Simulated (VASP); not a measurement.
Input of a VASP 6.6.1 run:

File INCAR:

```
PREC = Accurate
ENCUT = 520
EDIFF = 1E-7
ISMEAR = -1
SIGMA = 0.1
LREAL = Auto
LASPH = T
NELM = 100
ALGO = Fast
ISIF = 2
LWAVE = F
LCHARG = F
GGA = PE
NBANDS = 82
```

The input KPOINTS:

```
regular mesh
0
Gamma
  3 3 2
```

Contents of POSCAR:

```
Cs4Zr2F11
1.0
    3.2083750300      5.5570685600      0.0000000000
   -3.2083760000      5.5570691200      0.0000000000
    0.0000000000      0.0000000000     10.0305560000
Zr F Cs
2 11 4
Direct
    0.0025553964     -0.0005003560     -0.0004395569
   -0.0089031083     -0.0120349082      0.4886956416
    0.1538242778      0.6999790461      0.1158695490
    0.1559830684      0.1535135476      0.1090412137
    0.7024419258      0.1510001119      0.1154323848
    0.8756314113      0.3092950937      0.4004098078
    0.3126552298      0.8728369843      0.4007465788
    0.8252702348      0.8226848768      0.4017784258
    0.1617202437      0.6779358753      0.5989279159
    0.6809655988      0.1586254303      0.5989508458
    0.8466286456      0.3050378778      0.8897697196
    0.3083982177      0.8434230093      0.8900182602
    0.8489072307      0.8451200114      0.8916967315
    0.3349385487      0.3318403068      0.3445909678
    0.6685141914      0.6654950164      0.1523815828
    0.3357145730      0.3324963324      0.8424065426
    0.6618089412      0.6585803165      0.6500924774
```

Potentials or basis: VASP PAW PBE potentials, release 64 (Zr_sv, F, Cs_sv).

Run with:

```sh
$ cat potpaw_PBE.64/Zr_sv/POTCAR potpaw_PBE.64/F/POTCAR potpaw_PBE.64/Cs_sv/POTCAR > POTCAR
$ mpirun -np 1 vasp_std > vasp.out
```

Question: Estimate the band gap on the k mesh.

Answer: None (metal or under the smearing width).

Question: What does it give for the largest force?

Answer: 0.078 eV/Å.

Question: Estimate the pressure.

Answer: 1.5 GPa.

Stress tensor (GPa, compression positive):
```
 1.62  0.00  0.00
 0.00  1.76 -0.05
 0.00 -0.05  1.08
```

Caveat: the k mesh is coarse (spacing up to 0.38 Å⁻¹), so the values aren't converged; an odd number of electrons without spin polarisation forces a metal; a magnetic or distorted state may lie lower. Spin-orbit coupling is left out, which matters for the levels of Cs.

Time and hardware: the PBE single point behind this (17 atoms in its input) took 13 min on one MPI rank of Intel Xeon Platinum 8488C (Sapphire Rapids). The host was shared, so the time is rough.
